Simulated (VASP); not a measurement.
# Li3Sb (Fm-3m) in VASP: notebook

Runs on Li3Sb. Level: PBE. Tasks: single point.

Program: VASP 6.6.1. These are calculated values, not measurements. Logs are shortened: lines on timing, memory, paths and dates and some standing lists are left out, and cuts for length are marked.

## 1. The structure

It takes space group Fm-3m (No. 225, cubic). Conventional cell: a = 6.573 Å, b = 6.573 Å, c = 6.573 Å, α = 90.00°, β = 90.00°, γ = 90.00°. Li (site symmetry -43m) has 4 Li at 2.85 Å and 4 Sb at 2.85 Å as nearest neighbours. Li (site symmetry m-3m) is surrounded by 8 Li at 2.85 Å. Sb (site symmetry m-3m) has 8 Li at 2.85 Å as nearest neighbours.

## 2. Single point, PBE

Input file INCAR:

```
PREC     = Accurate       # precision mode
ENCUT    = 520            # plane-wave cutoff, eV
EDIFF    = 1E-7           # SCF threshold, eV
ISMEAR   = 0              # smearing method
SIGMA    = 0.01           # smearing width, eV
LREAL    = False          # projectors in reciprocal space
LASPH    = True           # aspherical terms in the spheres
NELM     = 100            # most SCF steps
ALGO     = Normal         # electronic algorithm
ISIF     = 2              # what is computed and relaxed
LWAVE    = False          # write WAVECAR
LCHARG   = False          # write CHGCAR
GGA      = PE             # functional
NBANDS   = 15             # bands
```

Input file KPOINTS:

```
Automatic mesh
0
Gamma
  2 2 2
```

Input file POSCAR:

```
Li3Sb
1.0
    0.0000000000      3.2865000000      3.2865000000
    3.2865000000      0.0000000000      3.2865000000
    3.2865000000      3.2865000000      0.0000000000
Li Sb
3 1
Direct
    0.2500000000      0.2500000000      0.2500000000
    0.7500000000      0.7500000000      0.7500000000
    0.5000000000      0.5000000000      0.5000000000
    0.0000000000      0.0000000000      0.0000000000
```

Potentials or basis: VASP PAW PBE potentials, release 64 (Li_sv, Sb).

Command:

```console
$ cat potpaw_PBE.64/Li_sv/POTCAR potpaw_PBE.64/Sb/POTCAR > POTCAR
$ mpirun -np 1 vasp_std > vasp.out
```

OUTCAR:

```text
PREC = Accurate
   ENCUT = 520
   EDIFF = 1E-7
   ISMEAR = 0
   LREAL = False
   LASPH = True
   NELM = 100
   ISIF = 2
   GGA = PE

 ion  position               nearest neighbor table
   1  0.250  0.250  0.250-   4 2.85   4 2.85   4 2.85   4 2.85
   2  0.750  0.750  0.750-   4 2.85   4 2.85   4 2.85   4 2.85
   3  0.500  0.500  0.500-
   4  0.000  0.000  0.000-   2 2.85   2 2.85   2 2.85   1 2.85   2 2.85   1 2.85   1 2.85   1 2.85

  LATTYP: Found a face centered cubic cell.
 ALAT       =     6.5730000000

  Lattice vectors:

 A1 = (   0.0000000000,   3.2865000000,   3.2865000000)
 A2 = (   3.2865000000,   0.0000000000,   3.2865000000)
 A3 = (   3.2865000000,   3.2865000000,   0.0000000000)

Analysis of symmetry for initial positions (statically):
=====================================================================
 Subroutine PRICEL returns:
 Original cell was already a primitive cell.

 Routine SETGRP: Setting up the symmetry group for a
 face centered cubic supercell.

 Subroutine GETGRP returns: Found 48 space group operations
 (whereof 48 operations were pure point group operations)
 out of a pool of 48 trial point group operations.

The static configuration has the point symmetry O_h .

Analysis of symmetry for dynamics (positions and initial velocities):
=====================================================================
 Subroutine PRICEL returns:
 Original cell was already a primitive cell.

 Routine SETGRP: Setting up the symmetry group for a
 face centered cubic supercell.

 Subroutine GETGRP returns: Found 48 space group operations
 (whereof 48 operations were pure point group operations)
 out of a pool of 48 trial point group operations.

The dynamic configuration has the point symmetry O_h .

 Subroutine INISYM returns: Found 48 space group operations
 (whereof 48 operations are pure point group operations),
 and found     1 'primitive' translations

----------------------------------------------------------------------------------------

                                     Primitive cell

  volume of cell :      70.9955

  direct lattice vectors                    reciprocal lattice vectors
     0.000000000  3.286500000  3.286500000    -0.152137532  0.152137532  0.152137532
     3.286500000  0.000000000  3.286500000     0.152137532 -0.152137532  0.152137532
     3.286500000  3.286500000  0.000000000     0.152137532  0.152137532 -0.152137532

  length of vectors
     4.647812873  4.647812873  4.647812873     0.263509936  0.263509936  0.263509936

  position of ions in fractional coordinates (direct lattice)
     0.250000000  0.250000000  0.250000000
     0.750000000  0.750000000  0.750000000
     0.500000000  0.500000000  0.500000000
     0.000000000  0.000000000  0.000000000

  ion indices of the primitive-cell ions
   primitive index   ion index
                 1           1
                 2           2
                 3           3
                 4           4

----------------------------------------------------------------------------------------

 KPOINTS: Automatic mesh

Automatic generation of k-mesh.
 Grid dimensions read from file:
 generate k-points for:    2    2    2

 Generating k-lattice:

  Cartesian coordinates                     Fractional coordinates (reciprocal lattice)
    -0.076068766  0.076068766  0.076068766     0.500000000  0.000000000  0.000000000
     0.076068766 -0.076068766  0.076068766     0.000000000  0.500000000  0.000000000
     0.076068766  0.076068766 -0.076068766     0.000000000  0.000000000  0.500000000

  Length of vectors
     0.131754968  0.131754968  0.131754968

  Shift w.r.t. Gamma in fractional coordinates (k-lattice)
     0.000000000  0.000000000  0.000000000

 Subroutine IBZKPT returns following result:
 ===========================================

 Found      3 irreducible k-points:

 Following reciprocal coordinates:
            Coordinates               Weight
  0.000000  0.000000  0.000000      1.000000
  0.500000  0.000000  0.000000      4.000000
  0.500000  0.500000  0.000000      3.000000
   k-points           NKPTS =      3   k-points in BZ     NKDIM =      3   number of bands    NBANDS=     15
   number of dos      NEDOS =    301   number of ions     NIONS =      4
   total plane-waves  NPLWV =  46656
   dimension x,y,z NGX =    36 NGY =   36 NGZ =   36
   dimension x,y,z NGXF=    72 NGYF=   72 NGZF=   72
   ions per type =               3   1
   NGX,Y,Z   is equivalent  to a cutoff of  12.88, 12.88, 12.88 a.u.
   NGXF,Y,Z  is equivalent  to a cutoff of  25.75, 25.75, 25.75 a.u.
 SYSTEM =  unknown system
   PREC   = accura    normal or accurate (medium, high low for compatibility)
   ISTART =      0    job   : 0-new  1-cont  2-samecut
   ICHARG =      2    charge: 1-file 2-atom 10-const
   ISPIN  =      1    spin polarized calculation?
   LNONCOLLINEAR =      F non collinear calculations
   LSORBIT =      F    spin-orbit coupling
   LASPH  =      T    aspherical Exc in radial PAW
   ENCUT  =  520.0 eV  38.22 Ry    6.18 a.u.   8.64  8.64  8.64*2*pi/ulx,y,z
   NELM   =    100;   NELMIN=  2; NELMDL= -5     # of ELM steps
   EDIFF  = 0.1E-06   stopping-criterion for ELM
   LREAL  =      F    real-space projection
   EDIFFG = 0.1E-05   stopping-criterion for IOM
   NSW    =      0    number of steps for IOM
   IBRION =     -1    ionic relax: 0-MD 1-quasi-New 2-CG
   NFREE  =      0    steps in history (QN), initial steepest desc. (CG)
   ISIF   =      2    stress and relaxation
   ISYM   =      2    0-nonsym 1-usesym 2-fastsym
   POTIM  = 0.5000    time-step for ionic-motion
   TEBEG  =    0.0;   TEEND  =   0.0 temperature during run
   PSTRESS=    0.0 pullay stress
   NELECT =      14.0000    total number of electrons
   NUPDOWN=      -1.0000    fix difference up-down
   EMIN   =  10.00;   EMAX   =-10.00  energy-range for DOS
   EFERMI =   0.00;   METHOD = LEGACY
   ISMEAR =     0;   SIGMA  =   0.01  broadening in eV -4-tet -1-fermi 0-gaus
   EFERMI_NEDOS =   21; number of points for ismear=-14 and -15
   IALGO  =     38    algorithm
   IMIX   =      4    mixing-type and parameters
     AMIX     =   0.40;   BMIX     =  1.00
     AMIX_MAG =   1.60;   BMIX_MAG =  1.00
  volume/ion in A,a.u.               =      17.75       119.78
  Fermi-wavevector in a.u.,A,eV,Ry     =   0.952885  1.800692 12.353954  0.907990
  Thomas-Fermi vector in A             =   2.081489
   LORBIT       =      0    0 simple, 1 ext, 2 COOP (PROOUT), +10 PAW based schemes
   GGA     = PE    functional components
   LHFCALC =     F    Hartree Fock is set to
   AEXX    =    0.0000 exact exchange contribution
   IVDW    =     0    specifies the selected vdW correction
   LEPSILON=     F    determine dielectric tensor
   LRPA    =     F    only Hartree local field effects (RPA)
 non-spin polarized calculation
 Gauss-broadening in eV      SIGMA  =   0.01
  energy-cutoff  :      520.00
  volume of cell :       71.00
 maximum number of plane-waves:      1924
 NGX is ok and might be reduce to    36
   NGX = 17   NGY = 17   NGZ = 17

 number of electron      14.0000003 magnetization

 Free energy of the ion-electron system (eV)
  ---------------------------------------------------
  ext. energy  EPLUGINS =         0.00000000
  ---------------------------------------------------
  free energy    TOTEN  =       -11.00656606 eV

  energy without entropy =      -11.00656606  energy(sigma->0) =      -11.00656606

 E-fermi :   4.2617     XC(G=0):  -8.5983

 val. band max:        4.1743836468   @ k =   0.0000   0.0000   0.0000
 cond. band min:       4.6759038824   @ k =   0.5000   0.5000   0.0000
 fundamental gap:      0.5015202356
 Fermi energy:         4.2617149876

 k-point     1 :       0.0000    0.0000    0.0000
  band No.  band energies     occupation
      1     -43.5256      2.00000
      2     -42.3324      2.00000
      3     -42.3242      2.00000
      4      -5.0238      2.00000
      5       4.1744      2.00000
      6       4.1744      2.00000
      7       4.1744      2.00000
      8       6.3293      0.00000
      9       6.9758      0.00000
     10       6.9758      0.00000
     11       6.9758      0.00000
     12       8.8895      0.00000
     13       8.8895      0.00000
     14       8.8895      0.00000
     15      11.1628      0.00000

 k-point     2 :       0.5000    0.0000    0.0000
  band No.  band energies     occupation
      1     -43.5254      2.00000
      2     -42.3283      2.00000
      3     -42.3283      2.00000
      4      -4.3140      2.00000
      5       0.2759      2.00000
      6       3.5237      2.00000
      7       3.5237      2.00000
      8       6.1723      0.00000
      9       6.1723      0.00000
     10       6.3468      0.00000
     11       9.7802      0.00000
     12      11.9932      0.00000
     13      11.9932      0.00000
     14      12.3400      0.00000
     15      12.3400      0.00000

 k-point     3 :       0.5000    0.5000    0.0000
  band No.  band energies     occupation
      1     -43.5253      2.00000
      2     -42.3298      2.00000
      3     -42.3268      2.00000
      4      -4.0336      2.00000
      5       0.7601      2.00000
      6       1.9600      2.00000
      7       1.9600      2.00000
      8       4.6759      0.00000
      9       7.0228      0.00000
     10      10.9902      0.00000
     11      10.9902      0.00000
     12      12.5256      0.00000
     13      12.5256      0.00000
     14      12.8267      0.00000
     15      13.9860      0.00000

------------------------ aborting loop because EDIFF is reached ----------------------------------------

  FORCE on cell =-STRESS in cart. coord.  units (eV):
  Direction    XX          YY          ZZ          XY          YZ          ZX
  --------------------------------------------------------------------------------------
  -------------------------------------------------------------------------------------
  Total        0.9317579      0.9317579      0.9317579      0.0000000     -0.0000000     -0.0000000
  in kB       21.0272632     21.0272632     21.0272632      0.0000000     -0.0000000     -0.0000000
  external PRESSURE =      21.0272632 kB  Pullay stress =       0.0000000 kB

 VOLUME and BASIS-vectors are now :
 -----------------------------------------------------------------------------
  energy-cutoff  :      520.00
  volume of cell :       71.00
      direct lattice vectors                 reciprocal lattice vectors
     0.000000000  3.286500000  3.286500000    -0.152137532  0.152137532  0.152137532
     3.286500000  0.000000000  3.286500000     0.152137532 -0.152137532  0.152137532
     3.286500000  3.286500000  0.000000000     0.152137532  0.152137532 -0.152137532

 POSITION                                       TOTAL-FORCE (eV/Angst)
 -----------------------------------------------------------------------------------
      1.64325      1.64325      1.64325        -0.000000     -0.000000     -0.000000
      4.92975      4.92975      4.92975         0.000000      0.000000      0.000000
      3.28650      3.28650      3.28650        -0.000000      0.000000     -0.000000
      0.00000      0.00000      0.00000        -0.000000      0.000000     -0.000000
 -----------------------------------------------------------------------------------
    total drift:                                0.000000      0.000000      0.000000

  FREE ENERGIE OF THE ION-ELECTRON SYSTEM (eV)
  ---------------------------------------------------
  free  energy   TOTEN  =       -11.0065660636 eV

  energy  without entropy=      -11.0065660636  energy(sigma->0) =      -11.00656606
```

Wall time 13 s (1 thread of AMD EPYC 7R43 (Zen 3), shared host); peak memory 0.16 GiB.

Results:

```
Free energy            : -11.0066 eV
Band gap on the k mesh : 0.50 eV, indirect (least direct gap 2.15 eV)
```

Caveat: the k mesh is coarse (spacing up to 0.83 Å⁻¹), so the values aren't converged; the cutoff is under 1.25 times the usual one of these potentials, so pressure, stress and relaxed cells hold a basis-set (Pulay) error; spin-orbit coupling is left out, which moves the levels of the heavy elements.

## 3. Single point, PBE

Input file INCAR:

```
PREC     = Accurate       # precision mode
ENCUT    = 520            # plane-wave cutoff, eV
EDIFF    = 1E-6           # SCF threshold, eV
ISMEAR   = 0              # smearing method
SIGMA    = 0.01           # smearing width, eV
LREAL    = F              # projectors in reciprocal space
LASPH    = T              # aspherical terms in the spheres
NELM     = 100            # most SCF steps
ALGO     = Normal         # electronic algorithm
ISIF     = 2              # what is computed and relaxed
LWAVE    = F              # write WAVECAR
LCHARG   = F              # write CHGCAR
GGA      = PE             # functional
NBANDS   = 15             # bands
```

Input file KPOINTS:

```
Automatic mesh
0
Gamma
  4 4 4
```

POSCAR is that of step 2.

Potentials or basis: VASP PAW PBE potentials, release 64 (Li_sv, Sb).

Command:

```console
$ cat potpaw_PBE.64/Li_sv/POTCAR potpaw_PBE.64/Sb/POTCAR > POTCAR
$ mpirun -np 1 vasp_std > vasp.out
```

Wall time 21 s (1 thread of AMD EPYC 7R43 (Zen 3), shared host); peak memory 0.16 GiB.

The run converged. Its results:

| Quantity | Value |
| --- | --- |
| Free energy | -12.3598 eV |
| Band gap on the k mesh | 0.69 eV, indirect (least direct gap 2.24 eV) |

Levels at points of the mesh, in eV from the valence-band top:
```tsv
k point	band 5	band 6	band 7	band 8	band 9	band 10
(0.00, 0.00, 0.00)	0.00	0.00	0.00	2.24	2.96	2.96
(0.50, 0.00, 0.00)	-3.79	-0.64	-0.64	2.21	2.21	2.30
(0.50, 0.50, 0.00)	-3.32	-2.14	-2.14	0.69	3.00	6.93
```

Caveat: the cutoff is under 1.25 times the usual one of these potentials, so pressure, stress and relaxed cells hold a basis-set (Pulay) error; spin-orbit coupling is left out, which moves the levels of the heavy elements.
